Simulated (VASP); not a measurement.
# MnBr2 (P-3m1) in VASP: a series of runs

MnBr2 is run at these levels: r2SCAN+U; tasks: single point.

Program: VASP 6.6.1. These are calculated values, not measurements. Logs are shortened: lines on timing, memory, paths and dates and some standing lists are left out, and cuts for length are marked.

## 1. The cell of the first run

It takes space group P-3m1 (No. 164, trigonal). Conventional cell: a = 3.820 Å, b = 3.820 Å, c = 6.190 Å, α = 90.00°, β = 90.00°, γ = 120.00°. Mn (site symmetry -3m) has 6 Br at 2.69 Å within 3.6 Å. Within 3.6 Å of Br (site symmetry 3m) lie 3 Mn at 2.69 Å.

## 2. Single point, r2SCAN+U, collinear spin, ferromagnetic start

Input file POSCAR:

```
MnBr2
1.0
    3.8200012800      0.0000000000      0.0000000000
   -1.9100006400      3.3082181500      0.0000000000
    0.0000000000      0.0000000000     12.3800000000
Mn Br
2 4
Direct
    0.0000000000      0.0000000000      0.0000000000
    0.0000000000      0.0000000000      0.5000000000
    0.3333333300      0.6666666700      0.1250000000
    0.3333333300      0.6666666700      0.6250000000
    0.6666666700      0.3333333300      0.3750000000
    0.6666666700      0.3333333300      0.8750000000
```

Input file INCAR.step1:

```
PREC     = Accurate       # precision mode
ENCUT    = 520            # plane-wave cutoff, eV
ISMEAR   = -1             # smearing method
SIGMA    = 0.02           # smearing width, eV
LREAL    = False          # projectors in reciprocal space
LASPH    = True           # aspherical terms in the spheres
NELM     = 150            # most SCF steps
ISPIN    = 2              # spin polarisation
MAGMOM   = 4.5 4.5 0 0 0 0 # initial moments
LMAXMIX  = 4              # l up to which the mixer works
LDAU     = True           # DFT+U
LDAUTYPE = 2            
LDAUL    = 2 -1           # shell
LDAUU    = 1.4 0          # U, eV
LDAUJ    = 0 0          
NBANDS   = 40             # bands
GGA      = PE             # functional
ALGO     = Normal         # electronic algorithm
EDIFF    = 1E-4           # SCF threshold, eV
LWAVE    = True           # write WAVECAR
LCHARG   = False          # write CHGCAR
```

Input file INCAR.step2:

```
PREC     = Accurate       # precision mode
ENCUT    = 520            # plane-wave cutoff, eV
EDIFF    = 1E-6           # SCF threshold, eV
ISMEAR   = -1             # smearing method
SIGMA    = 0.02           # smearing width, eV
LREAL    = False          # projectors in reciprocal space
LASPH    = True           # aspherical terms in the spheres
NELM     = 150            # most SCF steps
ALGO     = Normal         # electronic algorithm
ISIF     = 2              # what is computed and relaxed
LWAVE    = False          # write WAVECAR
LCHARG   = True           # write CHGCAR
ISPIN    = 2              # spin polarisation
MAGMOM   = 4.5 4.5 0 0 0 0 # initial moments
LORBIT   = 11             # projections on sites
LMAXMIX  = 4              # l up to which the mixer works
LDAU     = True           # DFT+U
LDAUTYPE = 2            
LDAUL    = 2 -1           # shell
LDAUU    = 1.4 0          # U, eV
LDAUJ    = 0 0          
LDAUPRINT= 1            
METAGGA  = R2SCAN         # meta-GGA
LMIXTAU  = True         
LELF     = True           # ELF
LVHAR    = True         
NBANDS   = 40             # bands
ISTART   = 1
```

Input file KPOINTS:

```
regular mesh
0
Gamma
  6 6 2
```

Potentials or basis: VASP PAW PBE potentials, release 64 (Mn_pv, Br).

Launch:

```console
$ cat potpaw_PBE.64/Mn_pv/POTCAR potpaw_PBE.64/Br/POTCAR > POTCAR
$ cp INCAR.step1 INCAR
$ mpirun -np 1 vasp_std > vasp.out
$ cp INCAR.step2 INCAR
$ mpirun -np 1 vasp_std > vasp.out
```

OUTCAR:

```text
PREC = Accurate
   ENCUT = 520
   EDIFF = 1E-6
   ISMEAR = -1
   LREAL = False
   LASPH = True
   NELM = 150
   ISIF = 2
   ISPIN = 2
   LORBIT = 11
   METAGGA = R2SCAN
   ISTART = 1

 ion  position               nearest neighbor table
   1  0.000  0.000  0.000-   3 2.69   6 2.69   3 2.69   6 2.69   6 2.69   3 2.69
   2  0.000  0.000  0.500-   4 2.69   5 2.69   4 2.69   5 2.69   5 2.69   4 2.69
   3  0.333  0.667  0.125-   1 2.69   1 2.69   1 2.69
   4  0.333  0.667  0.625-   2 2.69   2 2.69   2 2.69
   5  0.667  0.333  0.375-   2 2.69   2 2.69   2 2.69
   6  0.667  0.333  0.875-   1 2.69   1 2.69   1 2.69

  LATTYP: Found a hexagonal cell.
 ALAT       =     3.8200012800
 C/A-ratio  =     3.2408366104

  Lattice vectors:

 A1 = (   3.8200012800,   0.0000000000,   0.0000000000)
 A2 = (  -1.9100006400,   3.3082181500,   0.0000000000)
 A3 = (   0.0000000000,   0.0000000000,  12.3800000000)

Analysis of symmetry for initial positions (statically):
=====================================================================
 Subroutine PRICEL returns following result:

  LATTYP: Found a hexagonal cell.
 ALAT       =     3.8200012800
 C/A-ratio  =     1.6204183052
[... 12 lines left out ...]
 Subroutine GETGRP returns: Found 12 space group operations
 (whereof 12 operations were pure point group operations)
 out of a pool of 24 trial point group operations.

The static configuration has the point symmetry D_3d.

Analysis of symmetry for dynamics (positions and initial velocities):
=====================================================================
 Subroutine PRICEL returns following result:

  LATTYP: Found a hexagonal cell.
 ALAT       =     3.8200012800
 C/A-ratio  =     1.6204183052
[... 12 lines left out ...]
 Subroutine GETGRP returns: Found 12 space group operations
 (whereof 12 operations were pure point group operations)
 out of a pool of 24 trial point group operations.

The dynamic configuration has the point symmetry D_3d.

Analysis of structural, dynamic, and magnetic symmetry:
=====================================================================
 Subroutine PRICEL returns following result:

  LATTYP: Found a hexagonal cell.
 ALAT       =     3.8200012800
 C/A-ratio  =     1.6204183052
[... 12 lines left out ...]
 Subroutine GETGRP returns: Found 12 space group operations
 (whereof 12 operations were pure point group operations)
 out of a pool of 24 trial point group operations.

The overall configuration has the point symmetry D_3d.

 Subroutine INISYM returns: Found 12 space group operations
 (whereof 12 operations are pure point group operations),
 and found     2 'primitive' translations

----------------------------------------------------------------------------------------

                                     Primitive cell

  volume of cell :      78.2255

  direct lattice vectors                    reciprocal lattice vectors
     3.820001280  0.000000000  0.000000000     0.261780017  0.151138763  0.000000000
    -1.910000640  3.308218150  0.000000000     0.000000000  0.302277527  0.000000000
     0.000000000  0.000000000  6.190000000     0.000000000  0.000000000  0.161550889

  length of vectors
     3.820001280  3.820001279  6.190000000     0.302277527  0.302277527  0.161550889

  position of ions in fractional coordinates (direct lattice)
     0.000000000  0.000000000  0.000000000
     0.333333330  0.666666670  0.250000000
     0.666666670  0.333333330  0.750000000

  ion indices of the primitive-cell ions
[... 133 lines left out ...]
  o =  0.9328  v =  0.0000 -0.5701 -0.0000  0.0000 -0.8216  0.0000  0.0000  0.0000  0.0000  0.0000      0.0000  0.0000  0.0000  0.0000  0.0000  0.0000  0.0000  0.0000  0.0000  0.0000
  o =  0.9328  v = -0.8216 -0.0000  0.0000 -0.5701 -0.0000  0.0000  0.0000  0.0000  0.0000  0.0000      0.0000  0.0000  0.0000  0.0000  0.0000  0.0000  0.0000  0.0000  0.0000  0.0000
  o =  0.9339  v =  0.0000  0.0000 -1.0000 -0.0000  0.0000  0.0000  0.0000  0.0000  0.0000  0.0000      0.0000  0.0000  0.0000  0.0000  0.0000  0.0000  0.0000  0.0000  0.0000  0.0000
  o =  0.9583  v =  0.0000  0.8216  0.0000  0.0000 -0.5701  0.0000  0.0000  0.0000  0.0000  0.0000      0.0000  0.0000  0.0000  0.0000  0.0000  0.0000  0.0000  0.0000  0.0000  0.0000
  o =  0.9583  v =  0.5701 -0.0000  0.0000 -0.8216 -0.0000  0.0000  0.0000  0.0000  0.0000  0.0000      0.0000  0.0000  0.0000  0.0000  0.0000  0.0000  0.0000  0.0000  0.0000  0.0000

atom =   2  type =  1  l = 2

 onsite density matrix

spin component  1

  0.9411 -0.0000  0.0000 -0.0119 -0.0000
 -0.0000  0.9500  0.0000  0.0000 -0.0119
  0.0000  0.0000  0.9339 -0.0000 -0.0000
 -0.0119  0.0000 -0.0000  0.9500  0.0000
 -0.0000 -0.0119 -0.0000  0.0000  0.9411

spin component  2

  0.0347  0.0000 -0.0000 -0.0310  0.0000
  0.0000  0.0547  0.0000 -0.0000 -0.0310
 -0.0000  0.0000  0.0119  0.0000 -0.0000
 -0.0310 -0.0000  0.0000  0.0547 -0.0000
  0.0000 -0.0310 -0.0000 -0.0000  0.0347

 occupancies and eigenvectors

  o =  0.0119  v =  0.0000  0.0000  0.0000  0.0000  0.0000  0.0000 -0.0000 -1.0000  0.0000 -0.0000      0.0000  0.0000  0.0000  0.0000  0.0000  0.0000  0.0000  0.0000  0.0000  0.0000
  o =  0.0122  v =  0.0000  0.0000  0.0000  0.0000  0.0000 -0.0000  0.5885 -0.0000 -0.0000  0.8085      0.0000  0.0000  0.0000  0.0000  0.0000  0.0000  0.0000  0.0000  0.0000  0.0000
  o =  0.0122  v =  0.0000  0.0000  0.0000  0.0000  0.0000  0.8085  0.0000 -0.0000  0.5885  0.0000      0.0000  0.0000  0.0000  0.0000  0.0000  0.0000  0.0000  0.0000  0.0000  0.0000
  o =  0.0773  v =  0.0000  0.0000  0.0000  0.0000  0.0000  0.0000 -0.8085 -0.0000 -0.0000  0.5885      0.0000  0.0000  0.0000  0.0000  0.0000  0.0000  0.0000  0.0000  0.0000  0.0000
  o =  0.0773  v =  0.0000  0.0000  0.0000  0.0000  0.0000 -0.5885 -0.0000  0.0000  0.8085  0.0000      0.0000  0.0000  0.0000  0.0000  0.0000  0.0000  0.0000  0.0000  0.0000  0.0000
  o =  0.9328  v = -0.0000 -0.5701 -0.0000 -0.0000 -0.8216  0.0000  0.0000  0.0000  0.0000  0.0000      0.0000  0.0000  0.0000  0.0000  0.0000  0.0000  0.0000  0.0000  0.0000  0.0000
  o =  0.9328  v =  0.8216 -0.0000 -0.0000  0.5701 -0.0000  0.0000  0.0000  0.0000  0.0000  0.0000      0.0000  0.0000  0.0000  0.0000  0.0000  0.0000  0.0000  0.0000  0.0000  0.0000
  o =  0.9339  v =  0.0000 -0.0000  1.0000  0.0000 -0.0000  0.0000  0.0000  0.0000  0.0000  0.0000      0.0000  0.0000  0.0000  0.0000  0.0000  0.0000  0.0000  0.0000  0.0000  0.0000
  o =  0.9583  v = -0.0000  0.8216  0.0000  0.0000 -0.5701  0.0000  0.0000  0.0000  0.0000  0.0000      0.0000  0.0000  0.0000  0.0000  0.0000  0.0000  0.0000  0.0000  0.0000  0.0000
  o =  0.9583  v = -0.5701 -0.0000 -0.0000  0.8216  0.0000  0.0000  0.0000  0.0000  0.0000  0.0000      0.0000  0.0000  0.0000  0.0000  0.0000  0.0000  0.0000  0.0000  0.0000  0.0000

 number of electron      54.0000024 magnetization      10.0000006

 Free energy of the ion-electron system (eV)
  ---------------------------------------------------
  ext. energy  EPLUGINS =         0.00000000
  ---------------------------------------------------
  free energy    TOTEN  =       -89.42048705 eV

  energy without entropy =      -89.42048705  energy(sigma->0) =      -89.42048705

 E-fermi :   2.0509     XC(G=0):  -9.4261

 val. band max:        1.5405995220   @ k =   0.0000   0.0000   0.0000
 cond. band min:       4.6953046474   @ k =   0.5000   0.0000   0.0000
 fundamental gap:      3.1547051254
 Fermi energy:         2.0508814394

 spin component 1

 k-point     1 :       0.0000    0.0000    0.0000
  band No.  band energies     occupation
      1     -50.4023      1.00000
      2     -50.4023      1.00000
      3     -50.4023      1.00000
      4     -50.4023      1.00000
      5     -50.3972      1.00000
      6     -50.3972      1.00000
[... 577 lines left out ...]
     38       9.2363      0.00000
     39      10.5775      0.00000
 Fermi energy:         2.0508814394

 spin component 2

 k-point     1 :       0.0000    0.0000    0.0000
  band No.  band energies     occupation
      1     -44.0061      1.00000
      2     -44.0061      1.00000
      3     -44.0061      1.00000
      4     -44.0061      1.00000
      5     -43.9954      1.00000
      6     -43.9954      1.00000
[... 577 lines left out ...]
     38      10.0446      0.00000
     39      11.0620      0.00000
 [bands above 39 left out]

------------------------ aborting loop because EDIFF is reached ----------------------------------------

  FORCE on cell =-STRESS in cart. coord.  units (eV):
  Direction    XX          YY          ZZ          XY          YZ          ZX
  --------------------------------------------------------------------------------------
  -------------------------------------------------------------------------------------
  Total        1.3768372      1.3768372      0.6248621      0.0000000      0.0000000      0.0000000
  in kB       14.0998623     14.0998623      6.3990645      0.0000000      0.0000000      0.0000000
  external PRESSURE =      11.5329297 kB  Pullay stress =       0.0000000 kB

 VOLUME and BASIS-vectors are now :
 -----------------------------------------------------------------------------
  energy-cutoff  :      520.00
  volume of cell :      156.45
      direct lattice vectors                 reciprocal lattice vectors
     3.820001280  0.000000000  0.000000000     0.261780017  0.151138763  0.000000000
    -1.910000640  3.308218150  0.000000000     0.000000000  0.302277527  0.000000000
     0.000000000  0.000000000 12.380000000     0.000000000  0.000000000  0.080775444

 POSITION                                       TOTAL-FORCE (eV/Angst)
 -----------------------------------------------------------------------------------
      0.00000      0.00000      0.00000        -0.000000     -0.000000     -0.000000
      0.00000      0.00000      6.19000        -0.000000     -0.000000     -0.000000
     -0.00000      2.20548      1.54750        -0.000000     -0.000000     -0.161806
     -0.00000      2.20548      7.73750        -0.000000     -0.000000     -0.161806
      1.91000      1.10274      4.64250         0.000000      0.000000      0.161806
      1.91000      1.10274     10.83250         0.000000      0.000000      0.161806
 -----------------------------------------------------------------------------------
    total drift:                               -0.000000      0.000000      0.000000

  FREE ENERGIE OF THE ION-ELECTRON SYSTEM (eV)
  ---------------------------------------------------
  free  energy   TOTEN  =       -89.4204870481 eV

  energy  without entropy=      -89.4204870481  energy(sigma->0) =      -89.42048705

 total charge

# of ion       s       p       d       tot
------------------------------------------
    1        0.201   6.141   4.891  11.234
    2        0.201   6.141   4.891  11.234
    3        1.607   3.308   0.017   4.933
    4        1.607   3.308   0.017   4.933
    5        1.607   3.308   0.017   4.933
    6        1.607   3.308   0.017   4.933
--------------------------------------------------
tot          6.832  25.516   9.852  42.200

 magnetization (x)

# of ion       s       p       d       tot
------------------------------------------
    1        0.034   0.025   4.517   4.576
    2        0.034   0.025   4.517   4.576
    3        0.008   0.058   0.005   0.071
    4        0.008   0.058   0.005   0.071
    5        0.008   0.058   0.005   0.071
    6        0.008   0.058   0.005   0.071
--------------------------------------------------
tot          0.101   0.281   9.052   9.434
```

It took 11 min on 1 thread of AMD EPYC 9755, shared host; peak memory 0.38 GiB.

What came out:

| Quantity | Value |
| --- | --- |
| Free energy | -89.4205 eV |
| Pressure | 1.2 GPa |
| Largest force | 0.162 eV/Å |
| Band gap on the k mesh | 3.15 eV |
| Net moment | 10.00 μB per cell |
| Site moments | Mn +4.58; Br +0.07 μB |
| Valence electrons inside the program's atomic spheres | Mn 11.23; Br 4.93 |

Forces on the atoms (eV/Å):
```
Mn   0.000  0.000  0.000
Mn   0.000  0.000  0.000
Br   0.000  0.000 -0.162
Br   0.000  0.000 -0.162
Br   0.000  0.000  0.162
Br   0.000  0.000  0.162
```

Stress tensor (GPa, compression positive):
```
1.41 0.00 0.00
0.00 1.41 0.00
0.00 0.00 0.64
```

Levels at points of the mesh, in eV from the valence-band top:
Spin up:
```csv
k point,band 28,band 29,band 30,band 31,band 32,band 33,band 34,band 35,band 36,band 37
"(0.00, 0.00, 0.00)",-0.92,-0.14,-0.14,0.00,0.00,3.81,5.22,5.66,5.71,8.61
"(0.50, 0.00, 0.00)",-1.96,-0.52,-0.39,-0.37,-0.11,4.66,4.99,5.97,6.34,7.43
"(0.00, 0.00, 0.50)",-1.13,-0.07,-0.07,-0.07,-0.07,4.47,4.47,5.72,5.72,8.71
"(0.50, 0.00, 0.50)",-2.17,-0.41,-0.41,-0.25,-0.25,4.69,4.69,6.25,6.25,8.15
```
Spin down:
```csv
k point,band 18,band 19,band 20,band 21,band 22,band 23,band 24,band 25,band 26,band 27
"(0.00, 0.00, 0.00)",-1.07,-1.07,-0.94,-0.94,-0.80,3.72,3.72,3.73,3.73,3.81
"(0.50, 0.00, 0.00)",-1.99,-1.98,-1.90,-1.81,-1.75,3.15,3.21,4.30,4.32,4.37
"(0.00, 0.00, 0.50)",-1.46,-1.00,-1.00,-1.00,-1.00,3.73,3.73,3.73,3.73,3.82
"(0.50, 0.00, 0.50)",-2.08,-1.84,-1.84,-1.81,-1.81,3.18,3.18,4.31,4.31,4.38
```

Eigenvalues of the final occupation matrices:
| site | spin | trace | eigenvalues |
| --- | --- | --- | --- |
| site 1 d | 1 | 4.72 | 0.93 0.93 0.93 0.96 0.96 |
| site 1 d | 2 | 0.19 | 0.01 0.01 0.01 0.08 0.08 |
| site 2 d | 1 | 4.72 | 0.93 0.93 0.93 0.96 0.96 |
| site 2 d | 2 | 0.19 | 0.01 0.01 0.01 0.08 0.08 |

Caveat: the PAW data sets were made with another functional, which shifts forces and pressure a little. The state reached can hang on the start; a lower one may exist.

## 3. Single point, r2SCAN+U, collinear spin, antiferromagnetic start

POSCAR is that of step 2.

Input file INCAR.step1:

```
SYSTEM = MnBr2
  ALGO = Normal
  EDIFF = 1E-4
  ENCUT = 520
  GGA = PE
  ISMEAR = -1
  ISPIN = 2
  LASPH = .TRUE.
  LCHARG = .FALSE.
  LDAU = .TRUE.
  LDAUJ = 0 0
  LDAUL = 2 -1
  LDAUTYPE = 2
  LDAUU = 1.4 0
  LMAXMIX = 4
  LREAL = .FALSE.
  LWAVE = .TRUE.
  MAGMOM = 6.3 -6.3 0 0 0 0
  NBANDS = 40
  NELM = 150
  PREC = Accurate
  SIGMA = 0.02
```

Input file INCAR.step2:

```
SYSTEM = MnBr2
  ALGO = Normal
  EDIFF = 1E-7
  ENCUT = 520
  ISIF = 2
  ISMEAR = -1
  ISPIN = 2
  ISTART = 1
  LASPH = .TRUE.
  LCHARG = .FALSE.
  LDAU = .TRUE.
  LDAUJ = 0 0
  LDAUL = 2 -1
  LDAUPRINT = 1
  LDAUTYPE = 2
  LDAUU = 1.4 0
  LMAXMIX = 4
  LMIXTAU = .TRUE.
  LORBIT = 11
  LREAL = .FALSE.
  LWAVE = .FALSE.
  MAGMOM = 6.3 -6.3 0 0 0 0
  METAGGA = R2SCAN
  NBANDS = 40
  NELM = 150
  PREC = Accurate
  SIGMA = 0.02
```

Input file KPOINTS:

```
k-points
0
G
  6 6 2
  0 0 0
```

Potentials or basis: VASP PAW PBE potentials, release 64 (Mn_pv, Br).

Launch:

```console
$ cat potpaw_PBE.64/Mn_pv/POTCAR potpaw_PBE.64/Br/POTCAR > POTCAR
$ cp INCAR.step1 INCAR
$ mpirun -np 1 vasp_std > vasp.out
$ cp INCAR.step2 INCAR
$ mpirun -np 1 vasp_std > vasp.out
```

Run time: 12 min. Hardware: 1 thread of AMD EPYC 9755, shared host; peak memory 0.38 GiB.

It converged, with:

```
Free energy                                           : -89.4234 eV
Pressure                                              : 1.1 GPa
Largest force                                         : 0.162 eV/Å
Band gap on the k mesh                                : 3.25 eV
Net moment                                            : 0.00 μB per cell
Site moments                                          : Mn +4.57, -4.57; Br +0.07, -0.07 (each value once) μB
Valence electrons inside the program's atomic spheres : Mn 11.23; Br 4.93
```

Forces on the atoms (eV/Å):
```
Mn   0.000  0.000  0.000
Mn   0.000  0.000  0.000
Br   0.000  0.000 -0.162
Br   0.000  0.000 -0.162
Br   0.000  0.000  0.162
Br   0.000  0.000  0.162
```

Stress tensor (GPa, compression positive):
```
1.39 0.00 0.00
0.00 1.39 0.00
0.00 0.00 0.62
```

Levels at points of the mesh, in eV from the valence-band top:
Spin up:
| k point | band 24 | band 25 | band 26 | band 27 | band 28 | band 29 | band 30 | band 31 |
| --- | --- | --- | --- | --- | --- | --- | --- | --- |
| (0.00, 0.00, 0.00) | -0.91 | -0.79 | 0.00 | 0.00 | 3.79 | 3.79 | 3.88 | 4.21 |
| (0.50, 0.00, 0.00) | -1.82 | -1.82 | -0.37 | -0.18 | 3.25 | 4.38 | 4.44 | 4.70 |
| (0.00, 0.00, 0.50) | -0.95 | -0.95 | 0.00 | 0.00 | 3.79 | 3.79 | 3.88 | 4.55 |
| (0.50, 0.00, 0.50) | -1.82 | -1.77 | -0.34 | -0.18 | 3.25 | 4.38 | 4.44 | 4.79 |
Spin down:
```tsv
k point	band 25	band 26	band 27	band 28	band 29	band 30
(0.00, 0.00, 0.00)	-0.79	0.00	0.00	3.79	3.79	3.88
(0.50, 0.00, 0.00)	-1.82	-0.37	-0.18	3.25	4.38	4.44
(0.00, 0.00, 0.50)	-0.95	0.00	0.00	3.79	3.79	3.88
(0.50, 0.00, 0.50)	-1.77	-0.34	-0.18	3.25	4.38	4.44
```

Eigenvalues of the final occupation matrices:
```csv
site,spin,trace,eigenvalues
site 1 d,1,4.72,0.93 0.93 0.93 0.96 0.96
site 1 d,2,0.19,0.01 0.01 0.01 0.08 0.08
site 2 d,1,0.19,0.01 0.01 0.01 0.08 0.08
site 2 d,2,4.72,0.93 0.93 0.93 0.96 0.96
```

Caveat: the PAW data sets were made with another functional, which shifts forces and pressure a little. The state reached can hang on the start; a lower one may exist.
